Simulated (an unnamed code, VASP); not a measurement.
# In32O49 (start site: O_i (4-fold void)): VASP beside the unnamed code, part 2 of 2

One calculation is typed for both programs; each brings its own data sets. How far apart do they land? Of the first pair: The structure shown is the start of the unnamed-code relaxation below; VASP solves that cell, so the two are compared at the walk's first step.

VASP 6.6.1 and the unnamed code.

So far: Set-up; the unnamed code: relaxation, r2SCAN.

## (3) VASP: single point, r2SCAN, start cell, pair 1

Level of this step: r2SCAN, spin-polarised from a ferromagnetic start; plane waves and PAW (In_d, O) (VASP).

The same cell, functional and mesh now go to VASP, with its own data sets.

Lines of VASP's logs that name or quote its potential files are left out.

Input file INCAR:

```
SYSTEM = In32O49
PREC = Accurate
ENCUT = 580
EDIFF = 1E-06
NELM = 200
ISMEAR = 0
SIGMA = 0.01
LREAL = Auto
ALGO = Normal
METAGGA = R2SCAN
LASPH = .TRUE.
NELECT = 711
NBANDS = 412
ISPIN = 2
MAGMOM = -0 -0 0 0 -0 -0 0 0 -0 -0 -0 -0 -0 0 -0 -0 0 -0 0 0 -0 -0 0 0 -0 0 0 0 0 -0 0 0 0.05 0.01 0 -0 0.45 -0 -0 0 0 0 -0 -0 0 0.05 -0 -0 0 -0 -0 -0 -0 -0 0 -0 0.01 -0 0 0 0 0 0 0 0 0 0 -0 -0 0 0 -0 -0 0 0 -0 0 -0 -0 0 0.45
LORBIT = 11
LWAVE = .FALSE.
LCHARG = .FALSE.
ISIF = 2
ISYM = 0
NUPDOWN = 1
GGA_COMPAT = .FALSE.
LMIXTAU = .TRUE.
```

Input file POSCAR:

```
In32O49
1.0
    5.5086954831      3.1804468533      9.7089934868
   -5.5086954831      3.1804468533      9.7089934868
    0.0000000000     -6.3608936068      9.7089935195
In O
32 49
Direct
    0.3200693294      0.3269355648      0.3189095440
    0.4292761327      0.4333504185      0.4250328755
    0.1754071982      0.1780127152      0.1772587817
    0.0752853658      0.0663992330      0.0719739025
    0.3179520512      0.3191730300      0.8261644958
    0.4249847544      0.4313806425      0.9319361395
    0.1781462504      0.1833173476      0.6779572226
    0.0723946752      0.0755574929      0.5666125281
    0.3261463923      0.8212136924      0.3170818277
    0.4289830357      0.9301448822      0.4233696201
    0.1748282347      0.6770117387      0.1792665989
    0.0690336675      0.5759073926      0.0728158328
    0.3240248477      0.8164704745      0.8211073917
    0.4250562610      0.9257731745      0.9321894995
    0.1739630763      0.6827946152      0.6777309244
    0.0719332965      0.5662243693      0.5734374391
    0.8174896880      0.3257551189      0.3195293734
    0.9285021658      0.4250377778      0.4336288303
    0.6740701047      0.1799079191      0.1777053333
    0.5747173125      0.0689068155      0.0678128513
    0.8202572586      0.3269010714      0.8187238182
    0.9308614363      0.4265901422      0.9321125251
    0.6822843675      0.1782828288      0.6735833825
    0.5678529739      0.0766005516      0.5711116098
    0.8247805965      0.8165054976      0.3237322176
    0.9306901185      0.9232467955      0.4290486515
    0.6731993059      0.6796496534      0.1817320469
    0.5749471181      0.5714508276      0.0727466560
    0.8163368278      0.8221178698      0.8251703945
    0.9311055349      0.9295656058      0.9231054687
    0.6825879193      0.6805850858      0.6750410492
    0.5739571586      0.5683153510      0.5684871077
    0.0191869176      0.3765089017      0.2310072474
    0.3787286685      0.2286962330      0.0185988988
    0.2271071865      0.0195785613      0.3737319089
    0.4766006441      0.1270298599      0.2762087917
    0.2723811818      0.4819235324      0.1214821537
    0.1225809675      0.2785972154      0.4740281910
    0.0180823066      0.3785111969      0.7274211528
    0.3795034969      0.2275902168      0.5189623495
    0.2277918638      0.0178543198      0.8774090524
    0.4763676975      0.1256420119      0.7774047471
    0.2708985116      0.4738191492      0.6302070415
    0.1210351059      0.2769266418      0.9792344556
    0.0246924182      0.8703857433      0.2261227134
    0.3782892919      0.7278633436      0.0237112391
    0.2283624158      0.5228648084      0.3702190929
    0.4736160599      0.6256863645      0.2781667240
    0.2740552368      0.9713813119      0.1281159225
    0.1271053069      0.7750612541      0.4779603288
    0.0201752576      0.8799632082      0.7271870647
    0.3775294605      0.7296534808      0.5223659924
    0.2266237106      0.5284655904      0.8725117467
    0.4799032622      0.6280474104      0.7701962229
    0.2733014430      0.9807970764      0.6253663299
    0.1265394725      0.7696724993      0.9810911691
    0.5215336312      0.3733816772      0.2321891652
    0.8715441098      0.2264581705      0.0284525899
    0.7298215436      0.0262399040      0.3705833485
    0.9818318635      0.1250233842      0.2700735770
    0.7713336325      0.4737827867      0.1303429437
    0.6289763716      0.2716963211      0.4783791114
    0.5252879147      0.3695323456      0.7291722779
    0.8792092439      0.2275625862      0.5185381471
    0.7307492469      0.0193381675      0.8769860812
    0.9762471818      0.1207128698      0.7780487224
    0.7766507687      0.4794677051      0.6225196163
    0.6279793718      0.2691671982      0.9798972237
    0.5226317339      0.8796324079      0.2223353611
    0.8718103440      0.7242231335      0.0282093464
    0.7311084988      0.5186785317      0.3755791837
    0.9726202542      0.6299049951      0.2730263221
    0.7701861817      0.9779055961      0.1296058455
    0.6296952315      0.7693803897      0.4750220399
    0.5207126746      0.8756108544      0.7239906935
    0.8771500397      0.7256860493      0.5266341811
    0.7270989306      0.5193562802      0.8798443896
    0.9719180533      0.6288026994      0.7726204186
    0.7745496363      0.9712466590      0.6275287060
    0.6271472024      0.7770231581      0.9721848198
    0.2309587334      0.3091166205      0.1818484998
```

Input file KPOINTS:

```
Points of the shifted mesh
1
Reciprocal
 0.2500000000  0.2500000000  0.2500000000 1
```

PAW data sets: In_d and O (PBE family, release 64).

Launch:

```console
export OMP_NUM_THREADS=3
mpirun -np 1 vasp_std
```

Numbers of over 12 decimals in the logs are rounded to 6 here.

The program printed:

```text
[banner, memory and clock lines left out]
running    1 mpi-ranks, on    1 nodes
[...]
Offloading initialized ...    1 GPUs detected
[...]
|                                                                             |
|               ----> ADVICE to this user running VASP <----                  |
|                                                                             |
|     You enforced a specific xc type in the INCAR file but a different       |
|     [... a line on the potential file left out ...]
|     I HOPE YOU KNOW WHAT YOU ARE DOING!                                     |
|                                                                             |

 LDA part: xc-table for (None), standard interpolation
 POSCAR, INCAR and KPOINTS ok, starting setup
[...]
entering main loop
       N       E                     dE             d eps       ncg     rms          rms(c)
DAV:   1     0.140195271458E+05    0.14020E+05   -0.31084E+05  1648   0.274E+03
DAV:   2     0.298365824636E+04   -0.11036E+05   -0.10696E+05  1648   0.848E+02
DAV:   3    -0.688569701231E+03   -0.36722E+04   -0.34763E+04  1648   0.388E+02
DAV:   4    -0.137238670181E+04   -0.68382E+03   -0.66670E+03  2264   0.161E+02
DAV:   5    -0.140499457384E+04   -0.32608E+02   -0.32149E+02  2288   0.388E+01BRMIX: very serious problems
 the old and the new charge density differ
 old charge density:   710.00000 new  711.00000
    0.731E+01
DAV:   6    -0.114145481073E+04    0.26354E+03   -0.25393E+02  2336   0.851E+01    0.498E+01
DAV:   7    -0.114816991201E+04   -0.67151E+01   -0.73274E+01  2296   0.186E+01    0.191E+01
DAV:   8    -0.114807068006E+04    0.99232E-01   -0.99258E+00  2664   0.148E+01    0.117E+01
DAV:   9    -0.114825180452E+04   -0.18112E+00   -0.20384E+01  2360   0.766E+00    0.649E+00
[...]
DAV:  30    -0.114814688394E+04   -0.27055E-05   -0.17656E-05  1944   0.175E-02    0.230E-02
DAV:  31    -0.114814688712E+04   -0.31741E-05   -0.12815E-05  1888   0.185E-02    0.158E-02
DAV:  32    -0.114814688633E+04    0.78644E-06   -0.12332E-06  1016   0.128E-02
   1 F= -.11481469E+04 E0= -.11481469E+04  d E =-.132782E-37  mag=     1.0000
```

OUTCAR, selected parts (step 3):

```text
  FREE ENERGIE OF THE ION-ELECTRON SYSTEM (eV)
  ---------------------------------------------------
  free  energy   TOTEN  =     -1148.1468863316 eV

  energy  without entropy=    -1148.1468863316  energy(sigma->0) =    -1148.14688633

 magnetization (x)
# of ion       s       p       d       tot
------------------------------------------
    1       -0.013  -0.005  -0.001  -0.018
    2       -0.013  -0.001   0.000  -0.013
    3       -0.024   0.005   0.016  -0.003
    4       -0.011  -0.000   0.000  -0.012
    5       -0.011   0.000   0.002  -0.009
    6       -0.013  -0.005  -0.001  -0.018
    7       -0.012  -0.001   0.000  -0.012
    8       -0.010  -0.001   0.000  -0.011
    9       -0.011  -0.000   0.000  -0.011
   10       -0.010  -0.001   0.000  -0.011
   11       -0.009   0.002   0.004  -0.003
   12       -0.013  -0.005  -0.001  -0.019
   13       -0.011  -0.001   0.000  -0.011
[...]
--------------------------------------------------
tot         -0.475   1.459   0.026   1.010
```

The run ends at a pressure of 5.66 GPa, with forces up to 3.4 eV/Å.

## (4) Comparison

Known differences besides the potentials themselves: VASP starts from the moments at which the unnamed code ended; VASP keeps PBE cores, the unnamed code makes them for the functional; fixed occupations in the unnamed code, narrow Gaussian smearing in VASP; the cutoff is 500 eV in the unnamed code and 580 eV in VASP (PREC = Accurate, projectors in real space). Total energies have different zeros and are not compared.

Forces on 8 of the 81 atoms, those with the largest forces and the largest differences (eV/Å; atoms numbered as in POSCAR):

```
atom         unnamed x, y, z            VASP x, y, z
 In3   0.729, -0.939, -1.190   0.768, -0.974, -1.283
In17    1.310, -0.306, 0.311    1.328, -0.311, 0.296
In25    -1.400, 0.426, 0.051    -1.419, 0.424, 0.042
In30   -0.047, -1.144, 0.424   -0.036, -1.176, 0.452
 O33  -2.898, -1.090, -1.318  -2.906, -1.079, -1.317
 O34    2.144, 1.433, -1.254    2.155, 1.422, -1.257
 O37    -1.060, 1.337, 2.631    -1.048, 1.327, 2.623
 O81    0.698, -0.468, 2.336    0.672, -0.427, 2.449
```

The forces differ by 16 meV/Å r.m.s., which is 2.6 % of the r.m.s. force of 0.623 eV/Å (both taken over all components). Moments aren't recorded for both runs of this pair, so they may hold unlike magnetic states. The cell carries a charge of -1 e against a uniform background, so its pressure also hangs on how the neutralising background is counted, and in a defect's cell a gap may be the spacing between its levels.

## (5) the unnamed code: relaxation, r2SCAN

This run makes the geometry at which the two programs are then compared.

The structure compared here is the end of the unnamed-code relaxation.

This is the run of step 2 again, met here at its other cell.

## (6) VASP: single point, r2SCAN, relaxed atoms in a fixed cell, pair 2

The same cell, functional and mesh now go to VASP, with its own data sets.

INCAR is that of step 3.

Input file POSCAR:

```
In32O49
1.0
    5.5086954800      3.1804468500      9.7089934900
   -5.5086954800      3.1804468500      9.7089934900
    0.0000000000     -6.3608936100      9.7089935200
In O
32 49
Direct
    0.3234647177      0.3232327171      0.3169958467
    0.4271458751      0.4268537959      0.4312282594
    0.1803965395      0.1877231188      0.1770215914
    0.0725595505      0.0731560148      0.0727672085
    0.3208044668      0.3205293543      0.8206134486
    0.4244246785      0.4242465131      0.9348341078
    0.1768151455      0.1783674017      0.6788893470
    0.0709089046      0.0708351909      0.5729594805
    0.3187365559      0.8242980192      0.3209462095
    0.4279494403      0.9276018842      0.4299538474
    0.1795819560      0.6820481001      0.1782189836
    0.0655911343      0.5681035781      0.0735808376
    0.3231474378      0.8196851415      0.8245471080
    0.4292447853      0.9333265055      0.9293937514
    0.1780471207      0.6775606607      0.6789018347
    0.0701132983      0.5696156738      0.5729054467
    0.8143459761      0.3184378126      0.3224065042
    0.9279992525      0.4245171392      0.4272546295
    0.6810876290      0.1736360257      0.1792216748
    0.5740040607      0.0665975286      0.0725932464
    0.8200516394      0.3197139655      0.8218559931
    0.9233418768      0.4289347837      0.9308661112
    0.6772902895      0.1773360389      0.6811156530
    0.5703350231      0.0703788084      0.5706998584
    0.8233610012      0.8168207697      0.3224990584
    0.9274340967      0.9274618249      0.4295868254
    0.6744861641      0.6751043543      0.1790258860
    0.5598690734      0.5672215436      0.0748094708
    0.8201938182      0.8202319693      0.8222219447
    0.9308246536      0.9243093861      0.9293184702
    0.6768259112      0.6767634970      0.6788502532
    0.5693084537      0.5708397548      0.5729166691
    0.0011752048      0.3768439079      0.2284013414
    0.3865646917      0.2099781098      0.0111502024
    0.2256970332      0.0261537128      0.3744908910
    0.4803129724      0.1210994700      0.2745649770
    0.3610067945      0.5102134662      0.0925215236
    0.1226613171      0.2720805875      0.4810876873
    0.0203742145      0.3748072926      0.7288897029
    0.3728487682      0.2255343331      0.5245478561
    0.2242144505      0.0266916502      0.8746556652
    0.4762622116      0.1256724438      0.7690502023
    0.2715806313      0.4760824182      0.6259153861
    0.1218112336      0.2774694258      0.9774838911
    0.0225263682      0.8753591692      0.2266201961
    0.3707899117      0.7465577332      0.0234007514
    0.2247478103      0.5218551542      0.3768757925
    0.4701859579      0.6258425377      0.2743167059
    0.2706868675      0.9818182965      0.1262518263
    0.1238056595      0.7725344375      0.4774260396
    0.0236238841      0.8730871846      0.7273918776
    0.3728702482      0.7272717670      0.5229156619
    0.2258030609      0.5229346823      0.8749381936
    0.4755750819      0.6250273418      0.7707076057
    0.2730295610      0.9733900386      0.6276563781
    0.1274810465      0.7663038880      0.9789489819
    0.5377329640      0.3610279209      0.2407327092
    0.8755055498      0.2246139746      0.0233812091
    0.7274838829      0.0189496188      0.3768696098
    0.9750908114      0.1227749113      0.2750844787
    0.7658398991      0.4769688199      0.1255619763
    0.6220082621      0.2713985197      0.4827769145
    0.5221313956      0.3748109514      0.7272963530
    0.8737827725      0.2235482672      0.5261899149
    0.7286976313      0.0201838025      0.8749557774
    0.9756459230      0.1218647732      0.7762612158
    0.7742782199      0.4746375332      0.6241454375
    0.6265633690      0.2673451401      0.9772569769
    0.5230464025      0.8721612673      0.2284205975
    0.8722862895      0.7251498180      0.0251889357
    0.7209859968      0.5234540084      0.3771321827
    0.9813621736      0.6201828708      0.2728580217
    0.7764315496      0.9712286925      0.1259091847
    0.6257996656      0.7720146105      0.4755493755
    0.5241269630      0.8738898070      0.7256157382
    0.8745835404      0.7240334143      0.5244246607
    0.7214828208      0.5219607262      0.8773308208
    0.9751300095      0.6238572644      0.7743863880
    0.7726689079      0.9750040318      0.6259047309
    0.6248927787      0.7725630464      0.9767166455
    0.2374512410      0.3868144637      0.1592798437
```

KPOINTS is that of step 3.

The program printed:

```text
[banner, memory and clock lines left out]
running    1 mpi-ranks, on    1 nodes
[...]
Offloading initialized ...    1 GPUs detected
[...]
[... a notice as in an earlier step ...]

 LDA part: xc-table for (None), standard interpolation
 POSCAR, INCAR and KPOINTS ok, starting setup
[...]
entering main loop
       N       E                     dE             d eps       ncg     rms          rms(c)
DAV:   1     0.140143074625E+05    0.14014E+05   -0.31083E+05  1648   0.274E+03
DAV:   2     0.296723126961E+04   -0.11047E+05   -0.10704E+05  1648   0.847E+02
DAV:   3    -0.711924277978E+03   -0.36792E+04   -0.34790E+04  1656   0.387E+02
DAV:   4    -0.137749339478E+04   -0.66557E+03   -0.64937E+03  2248   0.160E+02
DAV:   5    -0.140809409097E+04   -0.30601E+02   -0.30210E+02  2272   0.382E+01BRMIX: very serious problems
 the old and the new charge density differ
 old charge density:   710.00000 new  711.00000
    0.720E+01
DAV:   6    -0.114563465416E+04    0.26246E+03   -0.24839E+02  2352   0.836E+01    0.488E+01
DAV:   7    -0.115114385922E+04   -0.55092E+01   -0.46641E+01  1920   0.135E+01    0.172E+01
DAV:   8    -0.115196636429E+04   -0.82251E+00   -0.36312E+00  2368   0.797E+00    0.684E+00
DAV:   9    -0.115210110470E+04   -0.13474E+00   -0.94589E-01  2456   0.280E+00    0.437E+00
[...]
DAV:  21    -0.115220071080E+04    0.35645E-05   -0.13285E-06  1016   0.444E-03    0.453E-03
DAV:  22    -0.115220070977E+04    0.10297E-05   -0.10158E-06   984   0.320E-03    0.755E-03
DAV:  23    -0.115220070980E+04   -0.25710E-07   -0.35299E-07   944   0.180E-03
   1 F= -.11522007E+04 E0= -.11522007E+04  d E =-.135806E-16  mag=     1.0000
```

Parts of OUTCAR (step 6):

```text
  FREE ENERGIE OF THE ION-ELECTRON SYSTEM (eV)
  ---------------------------------------------------
  free  energy   TOTEN  =     -1152.2007097977 eV

  energy  without entropy=    -1152.2007097977  energy(sigma->0) =    -1152.20070980

 magnetization (x)
# of ion       s       p       d       tot
------------------------------------------
    1       -0.007  -0.007  -0.000  -0.014
    2       -0.000  -0.000   0.000  -0.000
    3       -0.003  -0.002   0.002  -0.002
    4        0.000  -0.000  -0.000  -0.000
    5       -0.000  -0.000   0.000  -0.000
    6       -0.007  -0.007  -0.000  -0.014
    7       -0.000   0.000  -0.000   0.000
    8       -0.000  -0.000   0.000  -0.000
    9       -0.000  -0.000   0.000  -0.000
   10       -0.000  -0.000  -0.000  -0.000
   11       -0.003  -0.003  -0.001  -0.007
   12       -0.003  -0.003  -0.001  -0.007
   13       -0.000  -0.000  -0.000  -0.001
[...]
--------------------------------------------------
tot         -0.002   0.875   0.005   0.878
```

The run ends at a pressure of 3.30 GPa, with forces up to 0.027 eV/Å.

## (7) Differences

What differs besides the data sets and the points named for the pairs above, as far as they apply: site moments are counted in spheres of each program's own size. Total energies have different zeros and are not compared.

Both answers:

```
                             quantity  unnamed  VASP  difference
total moment, fixed by the input (μB)    1.00  1.00        0.00
                   moment on O37 (μB)    0.45  0.41       +0.03
                   moment on O81 (μB)    0.45  0.41       +0.03
```

The largest component of a force difference here is 24 meV/Å. The cell carries a charge of -1 e against a uniform background, so its pressure also hangs on how the neutralising background is counted, and in a defect's cell a gap may be the spacing between its levels.

## (8) Outcome

- r.m.s. force difference (single point, r2SCAN, start cell, pair 1): 2.6 % of the r.m.s. force
- difference in moment on O81 (single point, r2SCAN, relaxed atoms in a fixed cell, pair 2): 0.034 μB
- r.m.s. force difference (single point, r2SCAN, relaxed atoms in a fixed cell, pair 2): 8.5 meV/Å

What this shows: The r.m.s. force difference is 2.6 % of the r.m.s. force (single point, r2SCAN, start cell, pair 1), within the 3 % picked in this series as the mark of a large difference. How closely two codes agree says nothing of how well the functional describes the real material.

[Lines on the potential files, build, host, timing and source positions are cut from VASP's logs without a mark.]

[Logs are printed without paths, hosts, clocks, repeated set-up lines and the standing remarks that a program may print on its own settings, such as how far it seeks lower states.]

[Hosts, paths, dates, database ids (printed as entryN), source tags and the programs' standing remarks are cut or masked in the printed files.]

[VASP runs that did not converge can be left out without a line of their own.]
